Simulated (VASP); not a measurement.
A run of VASP 6.6.1 is set up as follows.

INCAR

```
PREC = Accurate
ENCUT = 520
EDIFF = 1E-8
ISMEAR = -1
SIGMA = 0.05
LREAL = F
LASPH = T
NELM = 80
ALGO = Normal
ISIF = 2
LWAVE = F
LCHARG = F
GGA = PS
LEFG = T
NBANDS = 30
```

File KPOINTS:

```
regular mesh
0
Gamma
  10 10 10
```

File POSCAR:

```
InPt3
1.0
    3.9880000000      0.0000000000      0.0000000000
    0.0000000000      3.9880000000      0.0000000000
    0.0000000000      0.0000000000      3.9082400000
In Pt
1 3
Direct
    0.0000000000      0.0000000000      0.0000000000
    0.5000000000      0.5000000000      0.0000000000
    0.0000000000      0.5000000000      0.5000000000
    0.5000000000      0.0000000000      0.5000000000
```

Potentials or basis: VASP PAW PBE potentials, release 64 (In_d, Pt).

The run is started by

```bash
$ cat potpaw_PBE.64/In_d/POTCAR potpaw_PBE.64/Pt/POTCAR > POTCAR
$ mpirun -np 1 vasp_std > vasp.out
```

What does it give for the band gap on the k mesh?

Zero (an odd number of electrons rules out a gap without spin polarisation).

Estimate the pressure.

5.8 GPa.

Electric field gradients, principal values (V/Å²):
```tsv
atom	least	middle	greatest (by size)
1 In	1.192	1.192	-2.384
2 Pt	49.660	49.660	-99.320
3 Pt	39.907	55.891	-95.798
4 Pt	39.907	55.891	-95.798
```

Caveat: the cell differs from its parent crystal (zz strain of -2 %); the cell stands under pressure; without QUAD_EFG the Cq values of the log hold for a quadrupole moment of 1 mb, not for the nuclei; the PAW data sets were made with another functional, which shifts forces and pressure a little; spin-orbit coupling is left out, which moves the levels of the heavy elements.

Time and hardware: the VASP run behind this (4 atoms in its input) needed 1.9 min of wall time on one MPI rank of Intel Xeon 6975P-C (Granite Rapids). The host was shared, so the time is rough.
